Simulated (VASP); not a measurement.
# ZrHg (P4/mmm) in VASP: single point with PBEsol

Aim: the single point of ZrHg with PBEsol.

Program: VASP 6.6.1. These are calculated values, not measurements. Logs are shortened: lines on timing, memory, paths and dates and some standing lists are left out, and cuts for length are marked.

## (1) The cell of the first run

Symmetry: P4/mmm, No. 123, tetragonal system. The conventional cell has a = 3.147 Å, b = 3.147 Å, c = 4.170 Å, α = 90.00°, β = 90.00°, γ = 90.00°. Within 4.0 Å of Zr (site symmetry 4/mmm) lie 8 Hg at 3.05 Å and 4 Zr at 3.15 Å. Hg (site symmetry 4/mmm) has 8 Zr at 3.05 Å and 4 Hg at 3.15 Å within 4.0 Å.

## (2) Single point, PBEsol

Contents of INCAR:

```
  ALGO = Fast
  EDIFF = 1E-6
  ENCUT = 520
  GGA = PS
  ISIF = 2
  ISMEAR = 0
  LASPH = True
  LCHARG = False
  LREAL = False
  LWAVE = False
  NBANDS = 19
  NELM = 100
  PREC = Accurate
  SIGMA = 0.15
```

Contents of KPOINTS:

```
k-points
0
Gamma
  16 16 12
```

Contents of POSCAR:

```
ZrHg
1.0
    3.1470000000      0.0000000000      0.0000000000
    0.0000000000      3.1470000000      0.0000000000
    0.0000000000      0.0000000000      4.1700000000
Zr Hg
1 1
Direct
    0.5000000000      0.5000000000      0.5000000000
    0.0000000000      0.0000000000      0.0000000000
```

Potentials or basis: VASP PAW PBE potentials, release 64 (Zr_sv, Hg).

Started as:

```sh
> cat potpaw_PBE.64/Zr_sv/POTCAR potpaw_PBE.64/Hg/POTCAR > POTCAR
> mpirun -np 1 vasp_std > vasp.out
```

OUTCAR:

```text
EDIFF = 1E-6
   ENCUT = 520
   GGA = PS
   ISIF = 2
   ISMEAR = 0
   LASPH = True
   LREAL = False
   NELM = 100
   PREC = Accurate

 ion  position               nearest neighbor table
   1  0.500  0.500  0.500-   2 3.05   2 3.05   2 3.05   2 3.05   2 3.05   2 3.05   2 3.05   2 3.05

   2  0.000  0.000  0.000-   1 3.05   1 3.05   1 3.05   1 3.05   1 3.05   1 3.05   1 3.05   1 3.05

  LATTYP: Found a simple tetragonal cell.
 ALAT       =     3.1470000000
 C/A-ratio  =     1.3250714967

  Lattice vectors:

 A1 = (   3.1470000000,   0.0000000000,   0.0000000000)
 A2 = (   0.0000000000,   3.1470000000,   0.0000000000)
 A3 = (   0.0000000000,   0.0000000000,   4.1700000000)

Analysis of symmetry for initial positions (statically):
=====================================================================
 Subroutine PRICEL returns:
 Original cell was already a primitive cell.

 Routine SETGRP: Setting up the symmetry group for a
 simple tetragonal supercell.

 Subroutine GETGRP returns: Found 16 space group operations
 (whereof 16 operations were pure point group operations)
 out of a pool of 16 trial point group operations.

The static configuration has the point symmetry D_4h.

Analysis of symmetry for dynamics (positions and initial velocities):
=====================================================================
 Subroutine PRICEL returns:
 Original cell was already a primitive cell.

 Routine SETGRP: Setting up the symmetry group for a
 simple tetragonal supercell.

 Subroutine GETGRP returns: Found 16 space group operations
 (whereof 16 operations were pure point group operations)
 out of a pool of 16 trial point group operations.

The dynamic configuration has the point symmetry D_4h.

 Subroutine INISYM returns: Found 16 space group operations
 (whereof 16 operations are pure point group operations),
 and found     1 'primitive' translations

----------------------------------------------------------------------------------------

                                     Primitive cell

  volume of cell :      41.2980

  direct lattice vectors                    reciprocal lattice vectors
     3.147000000  0.000000000  0.000000000     0.317762949  0.000000000  0.000000000
     0.000000000  3.147000000  0.000000000     0.000000000  0.317762949  0.000000000
     0.000000000  0.000000000  4.170000000     0.000000000  0.000000000  0.239808153

  length of vectors
     3.147000000  3.147000000  4.170000000     0.317762949  0.317762949  0.239808153

  position of ions in fractional coordinates (direct lattice)
     0.500000000  0.500000000  0.500000000
     0.000000000  0.000000000  0.000000000

  ion indices of the primitive-cell ions
   primitive index   ion index
                 1           1
                 2           2

----------------------------------------------------------------------------------------

 KPOINTS: k-points

Automatic generation of k-mesh.
 Grid dimensions read from file:
 generate k-points for:   16   16   12

 Generating k-lattice:

  Cartesian coordinates                     Fractional coordinates (reciprocal lattice)
     0.019860184  0.000000000  0.000000000     0.062500000  0.000000000  0.000000000
     0.000000000  0.019860184  0.000000000     0.000000000  0.062500000  0.000000000
     0.000000000  0.000000000  0.019984013     0.000000000  0.000000000  0.083333333

  Length of vectors
     0.019860184  0.019860184  0.019984013

  Shift w.r.t. Gamma in fractional coordinates (k-lattice)
     0.000000000  0.000000000  0.000000000

 Subroutine IBZKPT returns following result:
 ===========================================

 Found    315 irreducible k-points:

 Following reciprocal coordinates:
            Coordinates               Weight
  0.000000  0.000000  0.000000      1.000000
  0.062500  0.000000  0.000000      4.000000
  0.125000  0.000000  0.000000      4.000000
  0.187500  0.000000  0.000000      4.000000
  0.250000  0.000000  0.000000      4.000000
  0.312500  0.000000  0.000000      4.000000
[... 16 lines left out ...]
  0.437500  0.125000  0.000000      8.000000
  0.500000  0.125000  0.000000      4.000000
 [... further k-points ...]
   k-points           NKPTS =    315   k-points in BZ     NKDIM =    315   number of bands    NBANDS=     19
   number of dos      NEDOS =    301   number of ions     NIONS =      2
   total plane-waves  NPLWV =  18432
   dimension x,y,z NGX =    24 NGY =   24 NGZ =   32
   dimension x,y,z NGXF=    48 NGYF=   48 NGZF=   64
   ions per type =               1   1
   NGX,Y,Z   is equivalent  to a cutoff of  12.68, 12.68, 12.76 a.u.
   NGXF,Y,Z  is equivalent  to a cutoff of  25.36, 25.36, 25.51 a.u.
 SYSTEM =  unknown system
   PREC   = accura    normal or accurate (medium, high low for compatibility)
   ISTART =      0    job   : 0-new  1-cont  2-samecut
   ICHARG =      2    charge: 1-file 2-atom 10-const
   ISPIN  =      1    spin polarized calculation?
   LNONCOLLINEAR =      F non collinear calculations
   LSORBIT =      F    spin-orbit coupling
   LASPH  =      T    aspherical Exc in radial PAW
   ENCUT  =  520.0 eV  38.22 Ry    6.18 a.u.   5.85  5.85  7.75*2*pi/ulx,y,z
   NELM   =    100;   NELMIN=  2; NELMDL= -5     # of ELM steps
   EDIFF  = 0.1E-05   stopping-criterion for ELM
   LREAL  =      F    real-space projection
   EDIFFG = 0.1E-04   stopping-criterion for IOM
   NSW    =      0    number of steps for IOM
   IBRION =     -1    ionic relax: 0-MD 1-quasi-New 2-CG
   NFREE  =      0    steps in history (QN), initial steepest desc. (CG)
   ISIF   =      2    stress and relaxation
   ISYM   =      2    0-nonsym 1-usesym 2-fastsym
   POTIM  = 0.5000    time-step for ionic-motion
   TEBEG  =    0.0;   TEEND  =   0.0 temperature during run
   PSTRESS=    0.0 pullay stress
   NELECT =      24.0000    total number of electrons
   NUPDOWN=      -1.0000    fix difference up-down
   EMIN   =  10.00;   EMAX   =-10.00  energy-range for DOS
   EFERMI =   0.00;   METHOD = LEGACY
   ISMEAR =     0;   SIGMA  =   0.15  broadening in eV -4-tet -1-fermi 0-gaus
   EFERMI_NEDOS =   21; number of points for ismear=-14 and -15
   IALGO  =     68    algorithm
   IMIX   =      4    mixing-type and parameters
     AMIX     =   0.40;   BMIX     =  1.00
     AMIX_MAG =   1.60;   BMIX_MAG =  1.00
  volume/ion in A,a.u.               =      20.65       139.35
  Fermi-wavevector in a.u.,A,eV,Ry     =   1.366162  2.581671 25.393879  1.866397
  Thomas-Fermi vector in A             =   2.492326
   LORBIT       =      0    0 simple, 1 ext, 2 COOP (PROOUT), +10 PAW based schemes
   GGA     = PS    functional components
   LHFCALC =     F    Hartree Fock is set to
   AEXX    =    0.0000 exact exchange contribution
   IVDW    =     0    specifies the selected vdW correction
   LEPSILON=     F    determine dielectric tensor
   LRPA    =     F    only Hartree local field effects (RPA)
 non-spin polarized calculation
 RMM-DIIS sequential band-by-band and
 Gauss-broadening in eV      SIGMA  =   0.15
  energy-cutoff  :      520.00
  volume of cell :       41.30
 maximum number of plane-waves:      1144
 NGX is ok and might be reduce to    24
   NGX = 11   NGY = 11   NGZ = 15

 number of electron      24.0000000 magnetization

 Free energy of the ion-electron system (eV)
  ---------------------------------------------------
  ext. energy  EPLUGINS =         0.00000000
  ---------------------------------------------------
  free energy    TOTEN  =       -10.26098286 eV

  energy without entropy =      -10.23664183  energy(sigma->0) =      -10.24881235

 E-fermi :   7.0771     XC(G=0): -11.8152

 val. band max:        7.0744557799   @ k =   0.4375   0.3125   0.0833
 cond. band min:       7.0774826398   @ k =   0.1875   0.1875   0.0000
 fundamental gap:      0.0030268599
 Fermi energy:         7.0770876686

 k-point     1 :       0.0000    0.0000    0.0000
  band No.  band energies     occupation
      1     -41.7599      2.00000
      2     -19.9330      2.00000
      3     -19.4649      2.00000
      4     -19.4649      2.00000
      5      -1.8373      2.00000
      6      -1.1821      2.00000
[... 11 lines left out ...]
     18      14.8701      0.00000
     19      15.6720      0.00000

 k-point     2 :       0.0625    0.0000    0.0000
  band No.  band energies     occupation
      1     -41.7576      2.00000
      2     -19.9306      2.00000
      3     -19.4900      2.00000
      4     -19.4629      2.00000
      5      -1.7615      2.00000
      6      -1.1508      2.00000
[... 11 lines left out ...]
     18      15.0999      0.00000
     19      16.1120      0.00000

 k-point     3 :       0.1250    0.0000    0.0000
  band No.  band energies     occupation
      1     -41.7512      2.00000
      2     -19.9237      2.00000
      3     -19.5610      2.00000
      4     -19.4571      2.00000
      5      -1.5549      2.00000
      6      -1.0437      2.00000
[... 11 lines left out ...]
     18      15.6883      0.00000
     19      16.4480      0.00000

 k-point     4 :       0.1875    0.0000    0.0000
  band No.  band energies     occupation
      1     -41.7416      2.00000
      2     -19.9135      2.00000
      3     -19.6657      2.00000
      4     -19.4483      2.00000
      5      -1.3128      2.00000
      6      -0.7859      2.00000
[... 11 lines left out ...]
     18      16.4849      0.00000
     19      16.4901      0.00000

 k-point     5 :       0.2500    0.0000    0.0000
  band No.  band energies     occupation
      1     -41.7303      2.00000
      2     -19.9014      2.00000
      3     -19.7870      2.00000
      4     -19.4380      2.00000
      5      -1.1496      2.00000
      6      -0.4843      2.00000
[... 11 lines left out ...]
     18      16.3011      0.00000
     19      17.4300      0.00000

 k-point     6 :       0.3125    0.0000    0.0000
  band No.  band energies     occupation
      1     -41.7189      2.00000
      2     -19.9058      2.00000
      3     -19.8892      2.00000
      4     -19.4277      2.00000
      5      -1.0441      2.00000
      6      -0.3981      2.00000
[... 11 lines left out ...]
     18      15.9667      0.00000
     19      18.4777      0.00000

 k-point     7 :       0.3750    0.0000    0.0000
  band No.  band energies     occupation
      1     -41.7092      2.00000
      2     -20.0048      2.00000
      3     -19.8788      2.00000
      4     -19.4189      2.00000
      5      -0.9699      2.00000
      6      -0.4801      2.00000
[... 11 lines left out ...]
     18      15.4854      0.00000
     19      18.9259      0.00000

 k-point     8 :       0.4375    0.0000    0.0000
  band No.  band energies     occupation
      1     -41.7027      2.00000
      2     -20.0702      2.00000
      3     -19.8719      2.00000
      4     -19.4130      2.00000
      5      -0.9238      2.00000
      6      -0.5337      2.00000
[... 256 lines left out ...]
 k-point    20 :       0.2500    0.1250    0.0000
  band No.  band energies     occupation
      1     -41.7218      2.00000
      2     -19.8912      2.00000
      3     -19.7761      2.00000
      4     -19.5303      2.00000
      5      -0.8878      2.00000
      6      -0.4587      2.00000
[... 11 lines left out ...]
     18      14.8248      0.00000
     19      17.3689      0.00000

 k-point    21 :       0.3125    0.1250    0.0000
  band No.  band energies     occupation
      1     -41.7105      2.00000
      2     -19.8937      2.00000
      3     -19.8786      2.00000
      4     -19.5188      2.00000
      5      -0.8037      2.00000
      6      -0.4344      2.00000
[... 11 lines left out ...]
     18      15.1922      0.00000
     19      17.3568      0.00000

 k-point    22 :       0.3750    0.1250    0.0000
  band No.  band energies     occupation
      1     -41.7009      2.00000
      2     -19.9917      2.00000
      3     -19.8680      2.00000
      4     -19.5089      2.00000
      5      -0.7371      2.00000
      6      -0.5202      2.00000
[... 11 lines left out ...]
     18      15.5297      0.00000
     19      17.4421      0.00000

 k-point    23 :       0.4375    0.1250    0.0000
  band No.  band energies     occupation
      1     -41.6944      2.00000
      2     -20.0563      2.00000
      3     -19.8608      2.00000
      4     -19.5023      2.00000
      5      -0.6912      2.00000
      6      -0.5762      2.00000
[... 11 lines left out ...]
     18      16.5084      0.00000
     19      17.7335      0.00000

 k-point    24 :       0.5000    0.1250    0.0000
  band No.  band energies     occupation
      1     -41.6921      2.00000
      2     -20.0789      2.00000
      3     -19.8583      2.00000
      4     -19.5000      2.00000
      5      -0.6742      2.00000
      6      -0.5956      2.00000
[... 11 lines left out ...]
     18      17.4136      0.00000
     19      17.6930      0.00000

 [... further k-points ...]

------------------------ aborting loop because EDIFF is reached ----------------------------------------

  FORCE on cell =-STRESS in cart. coord.  units (eV):
  Direction    XX          YY          ZZ          XY          YZ          ZX
  --------------------------------------------------------------------------------------
  -------------------------------------------------------------------------------------
  Total       -0.1629153     -0.1629153      0.1182908      0.0000000      0.0000000      0.0000000
  in kB       -6.3203772     -6.3203772      4.5891488      0.0000000      0.0000000      0.0000000
  external PRESSURE =      -2.6838686 kB  Pullay stress =       0.0000000 kB

 VOLUME and BASIS-vectors are now :
 -----------------------------------------------------------------------------
  energy-cutoff  :      520.00
  volume of cell :       41.30
      direct lattice vectors                 reciprocal lattice vectors
     3.147000000  0.000000000  0.000000000     0.317762949  0.000000000  0.000000000
     0.000000000  3.147000000  0.000000000     0.000000000  0.317762949  0.000000000
     0.000000000  0.000000000  4.170000000     0.000000000  0.000000000  0.239808153

 POSITION                                       TOTAL-FORCE (eV/Angst)
 -----------------------------------------------------------------------------------
      1.57350      1.57350      2.08500         0.000000      0.000000      0.000000
      0.00000      0.00000      0.00000         0.000000      0.000000      0.000000
 -----------------------------------------------------------------------------------
    total drift:                                0.000000      0.000000     -0.000000

  FREE ENERGIE OF THE ION-ELECTRON SYSTEM (eV)
  ---------------------------------------------------
  free  energy   TOTEN  =       -10.2609828613 eV

  energy  without entropy=      -10.2366418308  energy(sigma->0) =      -10.24881235
```

It took 5.3 min on 1 thread of Intel Xeon 8259CL, shared host; peak memory 0.36 GiB.

Results:

| Quantity | Value |
| --- | --- |
| Free energy | -10.2610 eV |
| Pressure | -0.3 GPa |
| Band gap on the k mesh | zero (bands 12 and 13 overlap by 1.41 eV) |

Levels at points of the mesh, in eV from the Fermi level:
```tsv
k point	band 9	band 10	band 11	band 12	band 13	band 14	band 15	band 16
(0.00, 0.00, 0.00)	-7.10	-6.66	-0.79	-0.51	1.67	3.35	3.35	4.32
(0.50, 0.00, 0.00)	-6.93	-3.75	-3.72	-1.36	-0.60	1.70	3.10	6.13
(0.50, 0.50, 0.00)	-6.06	-2.98	0.48	0.48	1.72	1.72	1.84	4.64
(0.00, 0.00, 0.50)	-6.64	-6.24	-4.47	-1.14	1.39	1.89	1.89	4.20
(0.50, 0.00, 0.50)	-6.96	-4.28	-1.31	-0.42	-0.11	2.52	3.17	3.38
(0.50, 0.50, 0.50)	-6.05	-2.75	-2.16	-2.16	-0.07	2.88	5.80	6.80
```

Caveat: the PAW data sets were made with another functional, which shifts forces and pressure a little; spin-orbit coupling is left out, which moves the levels of the heavy elements.
